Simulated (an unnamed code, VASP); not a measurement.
# MgSi: VASP beside the unnamed code, part 2 of 3

One calculation is typed for both programs; each brings its own data sets. How far apart do they land? The cell is taken from a series of runs on this material, whose earlier steps may have relaxed, scaled, displaced or heated it; both programs get it as it stands.

VASP 6.6.1 and the unnamed code.

So far: The starting structure; the unnamed code: zone-centre phonons, PBEsol.

**3. VASP: zone-centre phonons, PBEsol**

Level of this step: PBEsol; plane waves and PAW (Mg, Si) (VASP).

The same cell, functional, mesh and smearing now go to VASP, with its own data sets.

Lines of VASP's logs that name or quote its potential files are left out.

INCAR reads:

```
SYSTEM = MgSi
PREC = Accurate
ENCUT = 600
EDIFF = 1E-08
NELM = 120
ISMEAR = 1
SIGMA = 0.15
LREAL = .FALSE.
ALGO = Normal
GGA = PS
NBANDS = 12
LORBIT = 11
LWAVE = .FALSE.
LCHARG = .FALSE.
ISIF = 2
IBRION = 8
LASPH = .TRUE.
GGA_COMPAT = .FALSE.
KPAR = 2
```

POSCAR reads:

```
MgSi
1.0
    0.0000000000      2.9477205815      4.0116787149
    2.9070021719      0.0000000000      4.0116787149
    2.9070021719      2.9477205815      0.0000000000
Mg Si
2 2
Direct
    0.0000000000      0.5000000000      0.5000000000
    0.5000000000      0.0000000000      0.0000000000
    0.7280133279      0.2719866721      0.2719866721
    0.2719866721      0.7280133279      0.7280133279
```

KPOINTS reads:

```
Automatic mesh
0
Gamma
10 10 10
0 0 0
```

Potentials, in the order of the species: Mg and Si (PBE family, release 64).

On the command line:

```sh
mpirun -np 2 vasp_std
```

Output:

```text
[banner, memory and clock lines left out]
running    2 mpi-ranks, on    1 nodes
 distrk:  each k-point on    1 cores,    2 groups
 distr:  one band on    1 cores,    1 groups

 POSCAR found type information on POSCAR MgSi
 POSCAR found :  2 types and       4 ions
|                                                                             |
|               ----> ADVICE to this user running VASP <----                  |
|                                                                             |
|     You enforced a specific xc type in the INCAR file but a different       |
|     [... a line on the potential file left out ...]
|     I HOPE YOU KNOW WHAT YOU ARE DOING!                                     |
|                                                                             |

 LDA part: xc-table for (Slater+PW92), standard interpolation
 POSCAR, INCAR and KPOINTS ok, starting setup
 FFT: planning ... GRIDC
 FFT: planning ... GRID_SOFT
 FFT: planning ... GRID
 WAVECAR not read
 entering main loop
       N       E                     dE             d eps       ncg     rms          rms(c)
DAV:   1     0.144772347643E+02    0.14477E+02   -0.48359E+03  4104   0.894E+02
DAV:   2    -0.138308638065E+02   -0.28308E+02   -0.26686E+02  5080   0.105E+02
DAV:   3    -0.149814460250E+02   -0.11506E+01   -0.11310E+01  5336   0.188E+01
DAV:   4    -0.149924717939E+02   -0.11026E-01   -0.10931E-01  4680   0.221E+00
DAV:   5    -0.149925907550E+02   -0.11896E-03   -0.11895E-03  5212   0.234E-01    0.364E+00
DAV:   6    -0.148083483259E+02    0.18424E+00   -0.17771E-01  4436   0.184E+00    0.212E+00
DAV:   7    -0.147473287237E+02    0.61020E-01   -0.11622E-01  4756   0.156E+00    0.454E-01
DAV:   8    -0.147431097295E+02    0.42190E-02   -0.93245E-03  4564   0.545E-01    0.128E-01
DAV:   9    -0.147430622996E+02    0.47430E-04   -0.32871E-04  5088   0.110E-01    0.853E-02
DAV:  10    -0.147430597728E+02    0.25268E-05   -0.14569E-05  4796   0.212E-02    0.134E-02
DAV:  11    -0.147430575895E+02    0.21832E-05   -0.43838E-06  4708   0.107E-02    0.934E-03
DAV:  12    -0.147430576139E+02   -0.24342E-07   -0.40912E-07  4928   0.342E-03    0.339E-03
DAV:  13    -0.147430576081E+02    0.57642E-08   -0.20930E-08  3748   0.798E-04
   1 F= -.14743058E+02 E0= -.14743038E+02  d E =-.590095E-04
 Linear response reoptimize wavefunctions to high precision
DAV:   1    -0.147430576017E+02    0.63802E-08   -0.93640E-09  4948   0.500E-04
DAV:   2    -0.147430576017E+02   -0.11141E-10   -0.25618E-10  2592   0.105E-04
 Linear response DOF=           6
 Linear response progress:
  Degree of freedom:   1/  6
       N       E                     dE             d eps       ncg     rms          rms(c)
RMM:   1    -0.295053730568E-02   -0.29505E-02   -0.84520E-04 14687   0.325E-01
RMM:   2    -0.257830437776E-02    0.37223E-03   -0.16078E-04 10642   0.715E-02    0.296E-02
RMM:   3    -0.257344439249E-02    0.48600E-05   -0.26227E-05 10863   0.226E-02    0.154E-02
RMM:   4    -0.259632077611E-02   -0.22876E-04   -0.17902E-05 10703   0.182E-02    0.339E-03
RMM:   5    -0.259561990422E-02    0.70087E-06   -0.19023E-07 11158   0.372E-03    0.127E-03
RMM:   6    -0.259518835215E-02    0.43155E-06   -0.13268E-08 10998   0.110E-03    0.111E-04
RMM:   7    -0.259508219293E-02    0.10616E-06    0.26406E-09 11492   0.154E-04    0.499E-05
RMM:   8    -0.259521349291E-02   -0.13130E-06    0.10813E-09 11552   0.380E-05    0.456E-06
RMM:   9    -0.259522027462E-02   -0.67817E-08    0.76348E-10 12028   0.870E-06    0.222E-06
 first order change of Fermi-energy  -0.56728E-05
 force on displaced ion       1 direction 1 :  -4.986  -0.000   0.000
 Linear response progress:
  Degree of freedom:   2/  6
       N       E                     dE             d eps       ncg     rms          rms(c)
RMM:   1    -0.292220198522E-02   -0.29222E-02   -0.73169E-04 14808   0.325E-01
RMM:   2    -0.255820392682E-02    0.36400E-03   -0.16936E-04 10624   0.728E-02    0.299E-02
RMM:   3    -0.255165014612E-02    0.65538E-05   -0.28021E-05 10799   0.233E-02    0.155E-02
RMM:   4    -0.257386081698E-02   -0.22211E-04   -0.18746E-05 10640   0.186E-02    0.343E-03
RMM:   5    -0.257221014061E-02    0.16507E-05   -0.36855E-07 11059   0.424E-03    0.697E-04
RMM:   6    -0.257250036553E-02   -0.29022E-06   -0.24234E-08 11147   0.825E-04    0.135E-04
RMM:   7    -0.257215939117E-02    0.34097E-06   -0.20838E-09 11337   0.234E-04    0.478E-05
RMM:   8    -0.257226716940E-02   -0.10778E-06   -0.13935E-11 11586   0.417E-05    0.562E-06
RMM:   9    -0.257226663040E-02    0.53900E-09    0.16884E-10 11753   0.100E-05    0.226E-06
 first order change of Fermi-energy  -0.26952E-04
 force on displaced ion       1 direction 2 :   0.000  -4.662  -1.239
 Linear response progress:
  Degree of freedom:   3/  6
       N       E                     dE             d eps       ncg     rms          rms(c)
RMM:   1    -0.314240605812E-02   -0.31424E-02    0.64318E-03 14993   0.402E-01
RMM:   2    -0.290436387772E-02    0.23804E-03   -0.16461E-04 10398   0.779E-02    0.370E-02
RMM:   3    -0.287493738973E-02    0.29426E-04   -0.59378E-05 10668   0.308E-02    0.179E-02
RMM:   4    -0.289162327437E-02   -0.16686E-04   -0.23229E-05 10909   0.196E-02    0.541E-03
RMM:   5    -0.289203005653E-02   -0.40678E-06   -0.81352E-07 10930   0.560E-03    0.875E-04
RMM:   6    -0.289385745223E-02   -0.18274E-05   -0.13253E-07 11221   0.153E-03    0.351E-04
RMM:   7    -0.289291672713E-02    0.94073E-06   -0.23286E-08 11226   0.645E-04    0.537E-05
RMM:   8    -0.289297118245E-02   -0.54455E-07   -0.19728E-10 11604   0.790E-05    0.110E-05
RMM:   9    -0.289300491735E-02   -0.33735E-07    0.32827E-10 11613   0.205E-05    0.378E-06
RMM:  10    -0.289300352405E-02    0.13933E-08    0.17587E-10 11689   0.702E-06    0.814E-07
 first order change of Fermi-energy  -0.13294E-04
 force on displaced ion       1 direction 3 :   0.000  -1.239  -3.831
 Linear response progress:
  Degree of freedom:   4/  6
       N       E                     dE             d eps       ncg     rms          rms(c)
RMM:   1    -0.198645607174E-01   -0.19865E-01    0.34967E-02  9763   0.816E-01
RMM:   2    -0.187597683219E-01    0.11048E-02   -0.84694E-04  6399   0.181E-01    0.606E-02
RMM:   3    -0.188702510256E-01   -0.11048E-03   -0.12155E-04  6492   0.478E-02    0.336E-02
RMM:   4    -0.190251453996E-01   -0.15489E-03   -0.56760E-05  6546   0.293E-02    0.100E-02
RMM:   5    -0.190321657355E-01   -0.70203E-05   -0.21551E-06  6766   0.796E-03    0.140E-03
RMM:   6    -0.190321071427E-01    0.58593E-07   -0.68780E-08  6827   0.139E-03    0.776E-04
RMM:   7    -0.190303575668E-01    0.17496E-05    0.24287E-09  6932   0.442E-04    0.188E-04
RMM:   8    -0.190309861950E-01   -0.62863E-06   -0.14573E-09  6983   0.141E-04    0.418E-05
RMM:   9    -0.190308250171E-01    0.16118E-06    0.14928E-09  7159   0.397E-05    0.372E-06
RMM:  10    -0.190308205219E-01    0.44952E-08    0.27249E-10  7350   0.108E-05    0.214E-06
 first order change of Fermi-energy   0.36485E+00
 force on displaced ion       3 direction 1 :  -2.531   0.000   0.000
 Linear response progress:
  Degree of freedom:   5/  6
       N       E                     dE             d eps       ncg     rms          rms(c)
RMM:   1    -0.198414651106E-01   -0.19841E-01    0.29615E-02 16258   0.796E-01
RMM:   2    -0.185671962874E-01    0.12743E-02   -0.86507E-04 10523   0.181E-01    0.574E-02
RMM:   3    -0.186664785422E-01   -0.99282E-04   -0.68897E-05 10771   0.411E-02    0.330E-02
RMM:   4    -0.188287102879E-01   -0.16223E-03   -0.38705E-05 10689   0.269E-02    0.789E-03
RMM:   5    -0.188299981355E-01   -0.12878E-05   -0.18876E-06 11235   0.689E-03    0.133E-03
RMM:   6    -0.188269752090E-01    0.30229E-05   -0.27337E-07 11243   0.110E-03    0.658E-04
RMM:   7    -0.188266981879E-01    0.27702E-06   -0.70064E-08 11477   0.295E-04    0.204E-04
RMM:   8    -0.188267478444E-01   -0.49657E-07    0.48761E-10 11639   0.760E-05    0.362E-05
RMM:   9    -0.188266574974E-01    0.90347E-07   -0.14505E-08 11906   0.251E-05    0.368E-06
RMM:  10    -0.188266735424E-01   -0.16045E-07   -0.94375E-09 11797   0.893E-06    0.972E-07
RMM:  11    -0.188266698000E-01    0.37424E-08   -0.86122E-09  9614   0.617E-06    0.172E-07
 first order change of Fermi-energy   0.11872E-04
 force on displaced ion       3 direction 2 :  -0.006  -0.868   0.000
 Linear response progress:
  Degree of freedom:   6/  6
       N       E                     dE             d eps       ncg     rms          rms(c)
RMM:   1    -0.221812017404E-01   -0.22181E-01    0.41818E-02 15938   0.859E-01
RMM:   2    -0.204918671788E-01    0.16893E-02   -0.98030E-04 10516   0.190E-01    0.513E-02
RMM:   3    -0.205761869032E-01   -0.84320E-04   -0.13712E-04 10746   0.502E-02    0.263E-02
RMM:   4    -0.207112509494E-01   -0.13506E-03   -0.63831E-05 10930   0.300E-02    0.815E-03
RMM:   5    -0.207102839351E-01    0.96701E-06   -0.30104E-06 11202   0.859E-03    0.185E-03
RMM:   6    -0.207113653609E-01   -0.10814E-05   -0.69402E-08 11353   0.143E-03    0.110E-03
RMM:   7    -0.207101339162E-01    0.12314E-05   -0.24173E-09 11411   0.424E-04    0.245E-04
RMM:   8    -0.207109518382E-01   -0.81792E-06   -0.32312E-09 11456   0.182E-04    0.383E-05
RMM:   9    -0.207107979226E-01    0.15392E-06   -0.27666E-10 11915   0.395E-05    0.514E-06
RMM:  10    -0.207107686743E-01    0.29248E-07   -0.29010E-09 11805   0.118E-05    0.270E-06
RMM:  11    -0.207107819464E-01   -0.13272E-07    0.32598E-11 11427   0.881E-06    0.351E-07
RMM:  12    -0.207107821646E-01   -0.21815E-09    0.13003E-09  7244   0.693E-06    0.584E-08
 first order change of Fermi-energy   0.10107E-04
 force on displaced ion       3 direction 3 :   0.001   0.000  -5.699
 Linear response finished
```

Hardware: 2 MPI ranks of Intel Xeon Platinum 8259CL at 2.50GHz (Skylake/Cascade Lake), shared host.

(Part 2 of 3 ends here.)

[Lines on the potential files, build, host, timing and source positions are cut from VASP's logs without a mark.]

[Logs are printed without paths, hosts, clocks, repeated set-up lines and the standing remarks that a program may print on its own settings, such as how far it seeks lower states.]

[Hosts, paths, dates, database ids (printed as entryN), source tags and the programs' standing remarks are cut or masked in the printed files.]

[VASP runs that did not converge can be left out without a line of their own.]
